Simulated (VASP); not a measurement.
# CdMo2O8 (a cell with a defect) in VASP: notebook

The runs below take CdMo2O8 (a cell with a defect) through single point, with PBE.

All numbers are computed with VASP 6.6.1; they aren't measurements. Logs are shortened: lines on timing, memory, paths and dates and some standing lists are left out, and cuts for length are marked.

## 1. Starting point

The cell holds a defect, 11 atoms: a = 5.181 Å, b = 5.181 Å, c = 6.698 Å, α = 67.25°, β = 67.25°, γ = 90.00°.

## 2. Single point, PBE

The input, INCAR:

```
SYSTEM = CdMo2O8
  PREC = Accurate
  ENCUT = 520
  EDIFF = 1E-7
  ISMEAR = -1
  SIGMA = 0.1
  LREAL = .False.
  LASPH = .True.
  NELM = 100
  ALGO = Normal
  ISIF = 2
  LWAVE = .False.
  LCHARG = .False.
  GGA = PE
  NBANDS = 55
```

The input, KPOINTS:

```
Automatic mesh
0
Gamma
  3 3 3
  0 0 0
```

The input, POSCAR:

```
CdMo2O8
1.0
    0.0000000000      5.1809030000      0.0000002300
    5.1809030000      0.0000000000      0.0000002300
    2.5904517500      2.5904517500     -5.6067997700
O Cd Mo
8 1 2
Direct
    0.2541208923      0.3238440661      0.8233472430
    0.0794071587      0.1907371720      0.3139464818
    0.9236738233      0.8534229423      0.8232928940
    0.6089810519      0.4961912545      0.3134678116
    0.5053594485      0.9221740463      0.6854154751
    0.6774665132      0.0773236424      0.1764884095
    0.8102593967      0.3927634505      0.6856316320
    0.1483388410      0.7468964670      0.1759947290
    0.5009311247      0.5003389499     -0.0003349094
    0.0008453638      0.0002197972     -0.0001631947
    0.7509829747      0.2503812456      0.4996078592
```

Potentials or basis: VASP PAW PBE potentials, release 64 (O, Cd, Mo_sv).

Started as:

```console
$ cat potpaw_PBE.64/O/POTCAR potpaw_PBE.64/Cd/POTCAR potpaw_PBE.64/Mo_sv/POTCAR > POTCAR
$ mpirun -np 1 vasp_std > vasp.out
```

OUTCAR:

```text
SYSTEM = CdMo2O8
   PREC = Accurate
   ENCUT = 520
   EDIFF = 1E-7
   ISMEAR = -1
   LREAL = .False.
   LASPH = .True.
   NELM = 100
   ISIF = 2
   GGA = PE

 ion  position               nearest neighbor table
   1  0.254  0.324  0.823-  10 1.79   9 2.42
   2  0.079  0.191  0.314-  11 1.79   9 2.37
   3  0.924  0.853  0.823-  10 1.79   9 2.42
   4  0.609  0.496  0.313-  11 1.79   9 2.37
   5  0.505  0.922  0.685-  11 1.79   9 2.37
   6  0.677  0.077  0.176-  10 1.79   9 2.42
   7  0.810  0.393  0.686-  11 1.79   9 2.37
   8  0.148  0.747  0.176-  10 1.79   9 2.42
   9  0.501  0.500  1.000-   7 2.37   2 2.37   4 2.37   5 2.37   8 2.42   3 2.42   1 2.42   6 2.42

  10  0.001  0.000  1.000-   1 1.79   3 1.79   8 1.79   6 1.79
  11  0.751  0.250  0.500-   2 1.79   5 1.79   7 1.79   4 1.79

  LATTYP: Found a body centered tetragonal cell.
 ALAT       =     5.1809030000
 C/A-ratio  =     2.1644103354

  Lattice vectors:

 A1 = (  -2.5904517500,   2.5904512500,   5.6068000000)
 A2 = (   2.5904512500,  -2.5904517500,   5.6068000000)
 A3 = (   2.5904517500,   2.5904517500,  -5.6067997700)

Analysis of symmetry for initial positions (statically):
=====================================================================
 Subroutine PRICEL returns:
 Original cell was already a primitive cell.

 Routine SETGRP: Setting up the symmetry group for a
 body centered tetragonal supercell.

 Subroutine GETGRP returns: Found  1 space group operations
 (whereof  1 operations were pure point group operations)
 out of a pool of 16 trial point group operations.

The static configuration has the point symmetry C_1 .

Analysis of symmetry for dynamics (positions and initial velocities):
=====================================================================
 Subroutine PRICEL returns:
 Original cell was already a primitive cell.

 Routine SETGRP: Setting up the symmetry group for a
 body centered tetragonal supercell.

 Subroutine GETGRP returns: Found  1 space group operations
 (whereof  1 operations were pure point group operations)
 out of a pool of 16 trial point group operations.

The dynamic configuration has the point symmetry C_1 .

 Subroutine INISYM returns: Found  1 space group operations
 (whereof  1 operations are pure point group operations),
 and found     1 'primitive' translations

----------------------------------------------------------------------------------------

                                     Primitive cell

  volume of cell :     150.4964

  direct lattice vectors                    reciprocal lattice vectors
     0.000000000  5.180903000  0.000000230    -0.000000004  0.193016542  0.089177436
     5.180903000  0.000000000  0.000000230     0.193016542 -0.000000004  0.089177436
     2.590451750  2.590451750 -5.606799770     0.000000008  0.000000008 -0.178354855

  length of vectors
     5.180903000  5.180903000  6.697543146     0.212621731  0.212621731  0.178354855

  position of ions in fractional coordinates (direct lattice)
     0.254120892  0.323844066  0.823347243
     0.079407159  0.190737172  0.313946482
     0.923673823  0.853422942  0.823292894
     0.608981052  0.496191254  0.313467812
     0.505359449  0.922174046  0.685415475
     0.677466513  0.077323642  0.176488410
     0.810259397  0.392763450  0.685631632
     0.148338841  0.746896467  0.175994729
     0.500931125  0.500338950  0.999665091
     0.000845364  0.000219797  0.999836805
     0.750982975  0.250381246  0.499607859

  ion indices of the primitive-cell ions
   primitive index   ion index
                 1           1
                 2           2
                 3           3
                 4           4
                 5           5
                 6           6
                 7           7
                 8           8
                 9           9
                10          10
                11          11

----------------------------------------------------------------------------------------

 KPOINTS: Automatic mesh

Automatic generation of k-mesh.
 Grid dimensions read from file:
 generate k-points for:    3    3    3

 Generating k-lattice:

  Cartesian coordinates                     Fractional coordinates (reciprocal lattice)
    -0.000000001  0.064338847  0.029725812     0.333333333  0.000000000  0.000000000
     0.064338847 -0.000000001  0.029725812     0.000000000  0.333333333  0.000000000
     0.000000003  0.000000003 -0.059451618     0.000000000  0.000000000  0.333333333

  Length of vectors
     0.070873910  0.070873910  0.059451618

  Shift w.r.t. Gamma in fractional coordinates (k-lattice)
     0.000000000  0.000000000  0.000000000

 Subroutine IBZKPT returns following result:
 ===========================================

 Found     14 irreducible k-points:

 Following reciprocal coordinates:
            Coordinates               Weight
  0.000000  0.000000  0.000000      1.000000
  0.333333  0.000000  0.000000      2.000000
 -0.000000 -0.333333 -0.333333      2.000000
 -0.333333 -0.000000 -0.333333      2.000000
  0.000000  0.333333  0.000000      2.000000
  0.333333  0.333333  0.000000      2.000000
  0.333333 -0.333333 -0.333333      2.000000
 -0.333333 -0.333333  0.333333      2.000000
 -0.333333  0.333333 -0.333333      2.000000
 -0.333333  0.333333  0.000000      2.000000
  0.333333  0.333333  0.333333      2.000000
  0.000000  0.000000  0.333333      2.000000
 -0.333333  0.000000  0.333333      2.000000
 -0.000000  0.333333 -0.333333      2.000000
   k-points           NKPTS =     14   k-points in BZ     NKDIM =     14   number of bands    NBANDS=     55
   number of dos      NEDOS =    301   number of ions     NIONS =     11
   total plane-waves  NPLWV =  80000
   dimension x,y,z NGX =    40 NGY =   40 NGZ =   50
   dimension x,y,z NGXF=    80 NGYF=   80 NGZF=  100
   ions per type =               8   1   2
   NGX,Y,Z   is equivalent  to a cutoff of  12.84, 12.84, 12.41 a.u.
   NGXF,Y,Z  is equivalent  to a cutoff of  25.67, 25.67, 24.82 a.u.
 SYSTEM =  CdMo2O8
   PREC   = accura    normal or accurate (medium, high low for compatibility)
   ISTART =      0    job   : 0-new  1-cont  2-samecut
   ICHARG =      2    charge: 1-file 2-atom 10-const
   ISPIN  =      1    spin polarized calculation?
   LNONCOLLINEAR =      F non collinear calculations
   LSORBIT =      F    spin-orbit coupling
   LASPH  =      T    aspherical Exc in radial PAW
   ENCUT  =  520.0 eV  38.22 Ry    6.18 a.u.   9.63  9.63 12.45*2*pi/ulx,y,z
   NELM   =    100;   NELMIN=  2; NELMDL= -5     # of ELM steps
   EDIFF  = 0.1E-06   stopping-criterion for ELM
   LREAL  =      F    real-space projection
   EDIFFG = 0.1E-05   stopping-criterion for IOM
   NSW    =      0    number of steps for IOM
   IBRION =     -1    ionic relax: 0-MD 1-quasi-New 2-CG
   NFREE  =      0    steps in history (QN), initial steepest desc. (CG)
   ISIF   =      2    stress and relaxation
   ISYM   =      2    0-nonsym 1-usesym 2-fastsym
   POTIM  = 0.5000    time-step for ionic-motion
   TEBEG  =    0.0;   TEEND  =   0.0 temperature during run
   PSTRESS=    0.0 pullay stress
   NELECT =      88.0000    total number of electrons
   NUPDOWN=      -1.0000    fix difference up-down
   EMIN   =  10.00;   EMAX   =-10.00  energy-range for DOS
   EFERMI =   0.00;   METHOD = LEGACY
   ISMEAR =    -1;   SIGMA  =   0.10  broadening in eV -4-tet -1-fermi 0-gaus
   EFERMI_NEDOS =   21; number of points for ismear=-14 and -15
   IALGO  =     38    algorithm
   IMIX   =      4    mixing-type and parameters
     AMIX     =   0.40;   BMIX     =  1.00
     AMIX_MAG =   1.60;   BMIX_MAG =  1.00
  volume/ion in A,a.u.               =      13.68        92.33
  Fermi-wavevector in a.u.,A,eV,Ry     =   1.368969  2.586977 25.498367  1.874077
  Thomas-Fermi vector in A             =   2.494886
   LORBIT       =      0    0 simple, 1 ext, 2 COOP (PROOUT), +10 PAW based schemes
   GGA     = PE    functional components
   LHFCALC =     F    Hartree Fock is set to
   AEXX    =    0.0000 exact exchange contribution
   IVDW    =     0    specifies the selected vdW correction
   LEPSILON=     F    determine dielectric tensor
   LRPA    =     F    only Hartree local field effects (RPA)
 non-spin polarized calculation
  energy-cutoff  :      520.00
  volume of cell :      150.50
 maximum number of plane-waves:      4063
 NGX is ok and might be reduce to    40
   NGX = 19   NGY = 19   NGZ = 25

 number of electron      88.0000018 magnetization

 Free energy of the ion-electron system (eV)
  ---------------------------------------------------
  ext. energy  EPLUGINS =         0.00000000
  ---------------------------------------------------
  free energy    TOTEN  =       -77.55561055 eV

  energy without entropy =      -77.22117012  energy(sigma->0) =      -77.38839034

 E-fermi :   0.8737     XC(G=0): -10.0075

 val. band max:        0.8460505925   @ k =  -0.3333   0.0000   0.3333
 cond. band min:       0.9266570764   @ k =   0.0000   0.3333   0.0000
 fundamental gap:      0.0806064839
 Fermi energy:         0.8737317291

 k-point     1 :       0.0000    0.0000    0.0000
  band No.  band energies     occupation
      1     -59.9604      2.00000
      2     -59.9137      2.00000
      3     -34.2652      2.00000
      4     -34.2523      2.00000
      5     -34.2520      2.00000
      6     -34.2226      2.00000
[... 47 lines left out ...]
     54       7.3712      0.00000
     55       7.3744      0.00000

 k-point     2 :       0.3333    0.0000    0.0000
  band No.  band energies     occupation
      1     -59.9603      2.00000
      2     -59.9137      2.00000
      3     -34.2632      2.00000
      4     -34.2537      2.00000
      5     -34.2536      2.00000
      6     -34.2212      2.00000
[... 688 lines left out ...]
 k-point    14 :      -0.0000    0.3333   -0.3333
  band No.  band energies     occupation
      1     -59.9603      2.00000
      2     -59.9137      2.00000
      3     -34.2616      2.00000
      4     -34.2549      2.00000
      5     -34.2536      2.00000
      6     -34.2199      2.00000
[... 47 lines left out ...]
     54       7.4009      0.00000
     55       7.5678      0.00000

------------------------ aborting loop because EDIFF is reached ----------------------------------------

  FORCE on cell =-STRESS in cart. coord.  units (eV):
  Direction    XX          YY          ZZ          XY          YZ          ZX
  --------------------------------------------------------------------------------------
  -------------------------------------------------------------------------------------
  Total        2.6500110      2.6591346      1.5196724     -0.0021510      0.0012087     -0.0010320
  in kB       28.2118954     28.3090249     16.1783626     -0.0228996      0.0128676     -0.0109862
  external PRESSURE =      24.2330943 kB  Pullay stress =       0.0000000 kB

 VOLUME and BASIS-vectors are now :
 -----------------------------------------------------------------------------
  energy-cutoff  :      520.00
  volume of cell :      150.50
      direct lattice vectors                 reciprocal lattice vectors
     0.000000000  5.180903000  0.000000230    -0.000000004  0.193016542  0.089177436
     5.180903000  0.000000000  0.000000230     0.193016542 -0.000000004  0.089177436
     2.590451750  2.590451750 -5.606799770     0.000000008  0.000000008 -0.178354855

 POSITION                                       TOTAL-FORCE (eV/Angst)
 -----------------------------------------------------------------------------------
      3.81065      3.44942     -4.61634         0.051851      0.039009      0.068014
      1.80145      1.22466     -1.76023        -0.046968      0.035838      0.032214
      6.55420      6.91817     -4.61604        -0.052273     -0.038515      0.067918
      3.38274      3.96709     -1.75755         0.045211     -0.035692      0.030635
      6.55323      4.39375     -3.84299        -0.034473     -0.045162     -0.032067
      0.85779      3.96707     -0.98954         0.038510     -0.052461     -0.066581
      3.81096      5.97397     -3.84420         0.036029      0.046453     -0.032556
      4.32550      1.22444     -0.98677        -0.037463      0.051229     -0.068131
      5.18179      5.18486     -5.60492         0.000277     -0.000360      0.001038
      2.59117      2.59441     -5.60588         0.000237      0.000126      0.001155
      2.59141      5.18498     -2.80120        -0.000938     -0.000464     -0.001638
 -----------------------------------------------------------------------------------
    total drift:                                0.000039     -0.000341     -0.000525

  FREE ENERGIE OF THE ION-ELECTRON SYSTEM (eV)
  ---------------------------------------------------
  free  energy   TOTEN  =       -77.5556105522 eV

  energy  without entropy=      -77.2211701235  energy(sigma->0) =      -77.38839034
```

Run time: 1.9 min. Hardware: 1 thread of Intel Xeon Platinum 8488C (Sapphire Rapids), shared host; peak memory 0.32 GiB.

What came out:

| Property | Result |
| --- | --- |
| Free energy | -77.5556 eV |
| Pressure | 2.4 GPa |
| Largest force | 0.094 eV/Å |
| Band gap on the k mesh | none (metal or under the smearing width) |

Forces on the atoms (eV/Å):
```
O    0.052  0.039  0.068
O   -0.047  0.036  0.032
O   -0.052 -0.039  0.068
O    0.045 -0.036  0.031
O   -0.034 -0.045 -0.032
O    0.039 -0.052 -0.067
O    0.036  0.046 -0.033
O   -0.037  0.051 -0.068
Cd   0.000  0.000  0.001
Mo   0.000  0.000  0.001
Mo  -0.001  0.000 -0.002
```

Levels at points of the mesh, in eV from the Fermi level:
```
           k point  band 41  band 42  band 43  band 44  band 45  band 46  band 47  band 48
(0.00, 0.00, 0.00)    -0.64    -0.34    -0.17     0.19     0.19     3.24     3.77     4.24
```

Caveat: the k mesh is coarse (spacing up to 0.45 Å⁻¹), so the values aren't converged.

[end of part 1 of 2]
